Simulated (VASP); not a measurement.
Input of a VASP 6.6.1 run:

File INCAR:

```
ALGO = Normal ; EDIFF = 1E-7
ENCUT = 520 ; GGA = PS
ISIF = 2 ; ISMEAR = -1
LASPH = T ; LCHARG = F
LREAL = F ; LWAVE = F
NBANDS = 31 ; NELM = 60
PREC = Accurate ; SIGMA = 0.1
```

KPOINTS

```
k-points
0
Gamma
  3 3 3
```

Contents of POSCAR:

```
Cd3Pd
1.0
    4.2084790200      0.0000000000      0.0000000000
    0.0000000000      4.2084790200      0.0000000000
    0.0000000000      0.0000000000      4.2084790200
Cd Pd
3 1
Direct
    0.0000000000      0.5000000000      0.5000000000
    0.5000000000      0.0000000000      0.5000000000
    0.5000000000      0.5000000000      0.0000000000
    0.0000000000      0.0000000000      0.0000000000
```

Potentials or basis: VASP PAW PBE potentials, release 64 (Cd, Pd).

Command:

```bash
$ cat potpaw_PBE.64/Cd/POTCAR potpaw_PBE.64/Pd/POTCAR > POTCAR
$ mpirun -np 1 vasp_std > vasp.out
```

(1) Estimate the pressure.

(2) Predict the band gap on the k mesh.

Answers

(1) -2.5 GPa.

(2) zero (band 23 reaches 6.26 eV, above the bottom of band 24 at 3.54 eV).

Caveat: the k points lie up to 0.50 Å⁻¹ apart; the PAW data sets were made with another functional, which shifts forces and pressure a little.

Run time: the PBEsol single point behind this (4 atoms in its input) took 7.6 s (wall time) on one MPI rank of Intel Xeon Platinum 8488C (Sapphire Rapids). The host was shared with other jobs, which can slow a run.
